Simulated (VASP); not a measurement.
# TiOs (Pm-3m) in VASP: a series of runs

The runs below take TiOs through single point, with r2SCAN.

All numbers are computed with VASP 6.6.1; they aren't measurements. Logs are shortened: lines on timing, memory, paths and dates and some standing lists are left out, and cuts for length are marked.

## 1. The cell of the first run

It takes space group Pm-3m (No. 221, cubic). The conventional cell has a = 2.952 Å, b = 2.952 Å, c = 2.952 Å, α = 90.00°, β = 90.00°, γ = 90.00°. Ti (site symmetry m-3m) has 8 Os at 2.56 Å and 6 Ti at 2.95 Å within 3.4 Å. Within 3.4 Å of Os (site symmetry m-3m) lie 8 Ti at 2.56 Å and 6 Os at 2.95 Å.

## 2. Single point, r2SCAN (12.87 Å³/atom)

File POSCAR:

```
TiOs
1.0
    2.9523984448      0.0000000000      0.0000000000
    0.0000000000      2.9523984448      0.0000000000
    0.0000000000      0.0000000000      2.9523984448
Ti Os
1 1
Direct
    0.5000000000      0.5000000000      0.5000000000
    0.0000000000      0.0000000000      0.0000000000
```

File INCAR.step1:

```
SYSTEM = TiOs
PREC = Accurate
ENCUT = 520
ISMEAR = 0
SIGMA = 0.1
LREAL = .False.
LASPH = .True.
NELM = 100
NBANDS = 17
GGA = PE
ALGO = Normal
EDIFF = 1E-4
LWAVE = .True.
LCHARG = .False.
```

File INCAR.step2:

```
SYSTEM = TiOs
PREC = Accurate
ENCUT = 520
EDIFF = 1E-6
ISMEAR = 0
SIGMA = 0.1
LREAL = .False.
LASPH = .True.
NELM = 100
ALGO = Normal
ISIF = 2
LWAVE = .False.
LCHARG = .False.
METAGGA = R2SCAN
LMIXTAU = .True.
NBANDS = 17
ISTART = 1
```

File KPOINTS:

```
Automatic mesh
0
Gamma
  14 14 14
  0 0 0
```

Potentials or basis: VASP PAW PBE potentials, release 64 (Ti_sv, Os).

Run with:

```bash
$ cat potpaw_PBE.64/Ti_sv/POTCAR potpaw_PBE.64/Os/POTCAR > POTCAR
$ cp INCAR.step1 INCAR
$ mpirun -np 1 vasp_std > vasp.out
$ cp INCAR.step2 INCAR
$ mpirun -np 1 vasp_std > vasp.out
```

OUTCAR:

```text
SYSTEM = TiOs
   PREC = Accurate
   ENCUT = 520
   EDIFF = 1E-6
   ISMEAR = 0
   LREAL = .False.
   LASPH = .True.
   NELM = 100
   ISIF = 2
   METAGGA = R2SCAN
   ISTART = 1

 ion  position               nearest neighbor table
   1  0.500  0.500  0.500-   2 2.56   2 2.56   2 2.56   2 2.56   2 2.56   2 2.56   2 2.56   2 2.56

   2  0.000  0.000  0.000-   1 2.56   1 2.56   1 2.56   1 2.56   1 2.56   1 2.56   1 2.56   1 2.56

  LATTYP: Found a simple cubic cell.
 ALAT       =     2.9523984448

  Lattice vectors:

 A1 = (   2.9523984448,   0.0000000000,   0.0000000000)
 A2 = (   0.0000000000,   2.9523984448,   0.0000000000)
 A3 = (   0.0000000000,   0.0000000000,   2.9523984448)

Analysis of symmetry for initial positions (statically):
=====================================================================
 Subroutine PRICEL returns:
 Original cell was already a primitive cell.

 Routine SETGRP: Setting up the symmetry group for a
 simple cubic supercell.

 Subroutine GETGRP returns: Found 48 space group operations
 (whereof 48 operations were pure point group operations)
 out of a pool of 48 trial point group operations.

The static configuration has the point symmetry O_h .

Analysis of symmetry for dynamics (positions and initial velocities):
=====================================================================
 Subroutine PRICEL returns:
 Original cell was already a primitive cell.

 Routine SETGRP: Setting up the symmetry group for a
 simple cubic supercell.

 Subroutine GETGRP returns: Found 48 space group operations
 (whereof 48 operations were pure point group operations)
 out of a pool of 48 trial point group operations.

The dynamic configuration has the point symmetry O_h .

 Subroutine INISYM returns: Found 48 space group operations
 (whereof 48 operations are pure point group operations),
 and found     1 'primitive' translations

----------------------------------------------------------------------------------------

                                     Primitive cell

  volume of cell :      25.7350

  direct lattice vectors                    reciprocal lattice vectors
     2.952398445  0.000000000  0.000000000     0.338707671  0.000000000  0.000000000
     0.000000000  2.952398445  0.000000000     0.000000000  0.338707671  0.000000000
     0.000000000  0.000000000  2.952398445     0.000000000  0.000000000  0.338707671

[... 75 lines left out ...]
   ISTART =      1    job   : 0-new  1-cont  2-samecut
   ICHARG =      0    charge: 1-file 2-atom 10-const
   ISPIN  =      1    spin polarized calculation?
   LNONCOLLINEAR =      F non collinear calculations
   LSORBIT =      F    spin-orbit coupling
   LASPH  =      T    aspherical Exc in radial PAW
   ENCUT  =  520.0 eV  38.22 Ry    6.18 a.u.   5.49  5.49  5.49*2*pi/ulx,y,z
   NELM   =    100;   NELMIN=  2; NELMDL=  0     # of ELM steps
   EDIFF  = 0.1E-05   stopping-criterion for ELM
   LREAL  =      F    real-space projection
   EDIFFG = 0.1E-04   stopping-criterion for IOM
   NSW    =      0    number of steps for IOM
   IBRION =     -1    ionic relax: 0-MD 1-quasi-New 2-CG
   NFREE  =      0    steps in history (QN), initial steepest desc. (CG)
   ISIF   =      2    stress and relaxation
   ISYM   =      2    0-nonsym 1-usesym 2-fastsym
   POTIM  = 0.5000    time-step for ionic-motion
   TEBEG  =    0.0;   TEEND  =   0.0 temperature during run
   PSTRESS=    0.0 pullay stress
   NELECT =      20.0000    total number of electrons
   NUPDOWN=      -1.0000    fix difference up-down
   EMIN   =  10.00;   EMAX   =-10.00  energy-range for DOS
   EFERMI =   0.00;   METHOD = LEGACY
   ISMEAR =     0;   SIGMA  =   0.10  broadening in eV -4-tet -1-fermi 0-gaus
   EFERMI_NEDOS =   21; number of points for ismear=-14 and -15
   IALGO  =     38    algorithm
   IMIX   =      4    mixing-type and parameters
     AMIX     =   0.40;   BMIX     =  1.00
     AMIX_MAG =   1.60;   BMIX_MAG =  1.00
  volume/ion in A,a.u.               =      12.87        86.83
  Fermi-wavevector in a.u.,A,eV,Ry     =   1.505139  2.844300 30.823217  2.265443
  Thomas-Fermi vector in A             =   2.616027
   LORBIT       =      0    0 simple, 1 ext, 2 COOP (PROOUT), +10 PAW based schemes
   METAGGA = R2SCAN    functional components
   LHFCALC =     F    Hartree Fock is set to
   AEXX    =    0.0000 exact exchange contribution
   IVDW    =     0    specifies the selected vdW correction
   LEPSILON=     F    determine dielectric tensor
   LRPA    =     F    only Hartree local field effects (RPA)
 non-spin polarized calculation
 Gauss-broadening in eV      SIGMA  =   0.10
  energy-cutoff  :      520.00
  volume of cell :       25.74
 maximum number of plane-waves:       739
 NGX is ok and might be reduce to    24
   NGX = 11   NGY = 11   NGZ = 11

 number of electron      19.9999996 magnetization

 Free energy of the ion-electron system (eV)
  ---------------------------------------------------
  ext. energy  EPLUGINS =         0.00000000
  ---------------------------------------------------
  free energy    TOTEN  =       -67.16014743 eV

  energy without entropy =      -67.15765619  energy(sigma->0) =      -67.15890181

 E-fermi :  11.1737     XC(G=0): -15.0338

 val. band max:       11.1237367280   @ k =   0.4286   0.4286   0.0714
 cond. band min:      11.1860235088   @ k =   0.5000   0.1429   0.0000
 fundamental gap:      0.0622867808
 Fermi energy:        11.1737322405

 k-point     1 :       0.0000    0.0000    0.0000
  band No.  band energies     occupation
      1     -48.0203      2.00000
      2     -23.1020      2.00000
      3     -23.1020      2.00000
      4     -23.1020      2.00000
      5       1.4831      2.00000
      6       4.5680      2.00000
[... 457 lines left out ...]
      4     -23.0856      2.00000
      5       4.4494      2.00000
      6       5.9951      2.00000
[... 9 lines left out ...]
     16      17.4243      0.00000
     17      24.0511      0.00000

 [... further k-points ...]
[... 5 lines left out ...]
  --------------------------------------------------------------------------------------
  -------------------------------------------------------------------------------------
  Total        7.3863992      7.3863992      7.3863992     -0.0000000      0.0000000     -0.0000000
  in kB      459.8523979    459.8523979    459.8523979     -0.0000000      0.0000000     -0.0000000
  external PRESSURE =     459.8523979 kB  Pullay stress =       0.0000000 kB

 VOLUME and BASIS-vectors are now :
 -----------------------------------------------------------------------------
  energy-cutoff  :      520.00
  volume of cell :       25.74
      direct lattice vectors                 reciprocal lattice vectors
     2.952398445  0.000000000  0.000000000     0.338707671  0.000000000  0.000000000
     0.000000000  2.952398445  0.000000000     0.000000000  0.338707671  0.000000000
     0.000000000  0.000000000  2.952398445     0.000000000  0.000000000  0.338707671

 POSITION                                       TOTAL-FORCE (eV/Angst)
 -----------------------------------------------------------------------------------
      1.47620      1.47620      1.47620         0.000000      0.000000      0.000000
      0.00000      0.00000      0.00000         0.000000      0.000000      0.000000
 -----------------------------------------------------------------------------------
    total drift:                                0.000000      0.000000     -0.000000

  FREE ENERGIE OF THE ION-ELECTRON SYSTEM (eV)
  ---------------------------------------------------
  free  energy   TOTEN  =       -67.1601474345 eV

  energy  without entropy=      -67.1576561870  energy(sigma->0) =      -67.15890181
```

OUTCAR.step1:

```text
SYSTEM = TiOs
   PREC = Accurate
   ENCUT = 520
   ISMEAR = 0
   LREAL = .False.
   LASPH = .True.
[... 703 lines left out ...]
      1.47620      1.47620      1.47620         0.000000      0.000000      0.000000
      0.00000      0.00000      0.00000         0.000000      0.000000      0.000000
 -----------------------------------------------------------------------------------
    total drift:                                0.000000      0.000000     -0.000000

  FREE ENERGIE OF THE ION-ELECTRON SYSTEM (eV)
  ---------------------------------------------------
  free  energy   TOTEN  =       -20.0159910028 eV

  energy  without entropy=      -20.0128419199  energy(sigma->0) =      -20.01441646
```

OSZICAR.step1:

```text
N       E                     dE             d eps       ncg     rms          rms(c)
DAV:   1     0.184887902779E+03    0.18489E+03   -0.10593E+04  4192   0.139E+03
DAV:   2    -0.539898155297E+01   -0.19029E+03   -0.18237E+03  4342   0.396E+02
DAV:   3    -0.210048292512E+02   -0.15606E+02   -0.15324E+02  6215   0.103E+02
DAV:   4    -0.216097564210E+02   -0.60493E+00   -0.60248E+00  4936   0.164E+01
DAV:   5    -0.216263269855E+02   -0.16571E-01   -0.16566E-01  5272   0.240E+00    0.197E+01
DAV:   6    -0.205130827893E+02    0.11132E+01   -0.63716E+00  4298   0.289E+01    0.118E+01
DAV:   7    -0.201672037751E+02    0.34588E+00   -0.33306E+00  5873   0.152E+01    0.555E+00
DAV:   8    -0.200132752564E+02    0.15393E+00   -0.85030E-01  4400   0.996E+00    0.145E+00
DAV:   9    -0.200150087259E+02   -0.17335E-02   -0.84799E-02  4923   0.371E+00    0.427E-01
DAV:  10    -0.200159925243E+02   -0.98380E-03   -0.54526E-03  5498   0.702E-01    0.152E-01
DAV:  11    -0.200159910028E+02    0.15214E-05   -0.73489E-04  4831   0.272E-01
   1 F= -.20015991E+02 E0= -.20014416E+02  d E =-.314908E-02
```

Run time: 54 s. Hardware: 1 thread of Intel Xeon 6975P-C (Granite Rapids), shared host; peak memory 0.19 GiB.

Results:

- Free energy: -67.1601 eV
- Pressure: 46.0 GPa
- Band gap on the k mesh: zero (bands 10 and 11 overlap by 1.95 eV)

Caveat: the cell stands under pressure; the PAW data sets were made with another functional, which shifts forces and pressure a little; spin-orbit coupling is left out, which moves the levels of the heavy elements.

## 3. Single point, r2SCAN (13.31 Å³/atom)

This run uses another cell than the first one, of 13.31 Å³/atom.

File POSCAR:

```
TiOs
1.0
    2.9855742379      0.0000000000      0.0000000000
    0.0000000000      2.9855742379      0.0000000000
    0.0000000000      0.0000000000      2.9855742379
Ti Os
1 1
Direct
    0.5000000000      0.5000000000      0.5000000000
    0.0000000000      0.0000000000      0.0000000000
```

File INCAR.step1:

```
SYSTEM = TiOs
  ALGO = Normal
  EDIFF = 1E-4
  ENCUT = 520
  GGA = PE
  ISMEAR = 0
  LASPH = .TRUE.
  LCHARG = .FALSE.
  LREAL = .FALSE.
  LWAVE = .TRUE.
  NBANDS = 17
  NELM = 80
  PREC = Accurate
  SIGMA = 0.1
```

File INCAR.step2:

```
SYSTEM = TiOs
  ALGO = Normal
  EDIFF = 1E-6
  ENCUT = 520
  ISIF = 2
  ISMEAR = 0
  ISTART = 1
  LASPH = .TRUE.
  LCHARG = .FALSE.
  LMIXTAU = .TRUE.
  LREAL = .FALSE.
  LWAVE = .FALSE.
  METAGGA = R2SCAN
  NBANDS = 17
  NELM = 80
  PREC = Accurate
  SIGMA = 0.1
```

File KPOINTS:

```
k-points
0
G
  14 14 14
  0 0 0
```

Potentials or basis: VASP PAW PBE potentials, release 64 (Ti_sv, Os).

Run with:

```bash
$ cat potpaw_PBE.64/Ti_sv/POTCAR potpaw_PBE.64/Os/POTCAR > POTCAR
$ cp INCAR.step1 INCAR
$ mpirun -np 1 vasp_std > vasp.out
$ cp INCAR.step2 INCAR
$ mpirun -np 1 vasp_std > vasp.out
```

It took 54 s on 1 thread of Intel Xeon 6975P-C (Granite Rapids), shared host; peak memory 0.19 GiB.

It converged, with:

```yaml
Free_energy: -67.3731 eV
Pressure: 31.9 GPa
Band_gap_on_the_k_mesh: zero (bands 10 and 11 overlap by 1.74 eV)
```

Levels at points of the mesh, in eV from the Fermi level:
| k point | band 8 | band 9 | band 10 | band 11 | band 12 | band 13 |
| --- | --- | --- | --- | --- | --- | --- |
| (0.00, 0.00, 0.00) | -1.64 | -1.64 | -1.64 | 2.26 | 2.26 | 4.27 |
| (0.50, 0.00, 0.00) | -2.03 | -2.03 | -1.11 | -0.23 | 0.70 | 0.70 |
| (0.50, 0.50, 0.00) | -3.85 | 1.05 | 1.05 | 1.45 | 1.61 | 2.58 |
| (0.50, 0.50, 0.50) | -1.86 | -1.86 | -1.86 | 1.76 | 1.76 | 3.61 |

Caveat: the cell stands under pressure; the PAW data sets were made with another functional, which shifts forces and pressure a little; spin-orbit coupling is left out, which moves the levels of the heavy elements.

## 4. Single point, r2SCAN (13.74 Å³/atom)

This run uses another cell than the first one, of 13.74 Å³/atom.

File POSCAR:

```
TiOs
1.0
    3.0180286744      0.0000000000      0.0000000000
    0.0000000000      3.0180286744      0.0000000000
    0.0000000000      0.0000000000      3.0180286744
Ti Os
1 1
Direct
    0.5000000000      0.5000000000      0.5000000000
    0.0000000000      0.0000000000      0.0000000000
```

File INCAR.step1:

```
PREC     = Accurate       # precision mode
ENCUT    = 520            # plane-wave cutoff, eV
ISMEAR   = 0              # smearing method
SIGMA    = 0.1            # smearing width, eV
LREAL    = F              # projectors in reciprocal space
LASPH    = T              # aspherical terms in the spheres
NELM     = 80             # most SCF steps
NBANDS   = 17             # bands
GGA      = PE             # functional
ALGO     = Normal         # electronic algorithm
EDIFF    = 1E-4           # SCF threshold, eV
LWAVE    = T              # write WAVECAR
LCHARG   = F              # write CHGCAR
```

File INCAR.step2:

```
PREC     = Accurate       # precision mode
ENCUT    = 520            # plane-wave cutoff, eV
EDIFF    = 1E-6           # SCF threshold, eV
ISMEAR   = 0              # smearing method
SIGMA    = 0.1            # smearing width, eV
LREAL    = F              # projectors in reciprocal space
LASPH    = T              # aspherical terms in the spheres
NELM     = 80             # most SCF steps
ALGO     = Normal         # electronic algorithm
ISIF     = 2              # what is computed and relaxed
LWAVE    = F              # write WAVECAR
LCHARG   = F              # write CHGCAR
METAGGA  = R2SCAN         # meta-GGA
LMIXTAU  = T            
NBANDS   = 17             # bands
ISTART   = 1
```

File KPOINTS:

```
Automatic mesh
0
Gamma
  14 14 14
```

Run with:

```bash
$ cat potpaw_PBE.64/Ti_sv/POTCAR potpaw_PBE.64/Os/POTCAR > POTCAR
$ cp INCAR.step1 INCAR
$ mpirun -np 1 vasp_std > vasp.out
$ cp INCAR.step2 INCAR
$ mpirun -np 1 vasp_std > vasp.out
```

It took 50 s on 1 thread of Intel Xeon 6975P-C (Granite Rapids), shared host; peak memory 0.19 GiB.

It converged, with:

- Free energy: -67.5148 eV
- Pressure: 19.9 GPa
- Band gap on the k mesh: zero (bands 10 and 11 overlap by 1.55 eV)

Levels at points of the mesh, in eV from the Fermi level:
| k point | band 8 | band 9 | band 10 | band 11 | band 12 | band 13 |
| --- | --- | --- | --- | --- | --- | --- |
| (0.00, 0.00, 0.00) | -1.55 | -1.55 | -1.55 | 2.22 | 2.22 | 4.11 |
| (0.50, 0.00, 0.00) | -1.94 | -1.94 | -0.97 | -0.21 | 0.72 | 0.72 |
| (0.50, 0.50, 0.00) | -3.66 | 0.97 | 0.97 | 1.40 | 1.56 | 2.51 |
| (0.50, 0.50, 0.50) | -1.78 | -1.78 | -1.78 | 1.70 | 1.70 | 3.50 |

Caveat: the cell stands under pressure; the PAW data sets were made with another functional, which shifts forces and pressure a little; spin-orbit coupling is left out, which moves the levels of the heavy elements.

[end of part 1 of 2]

The gap in the log of VASP goes by the Fermi energy; the results here count the filled bands.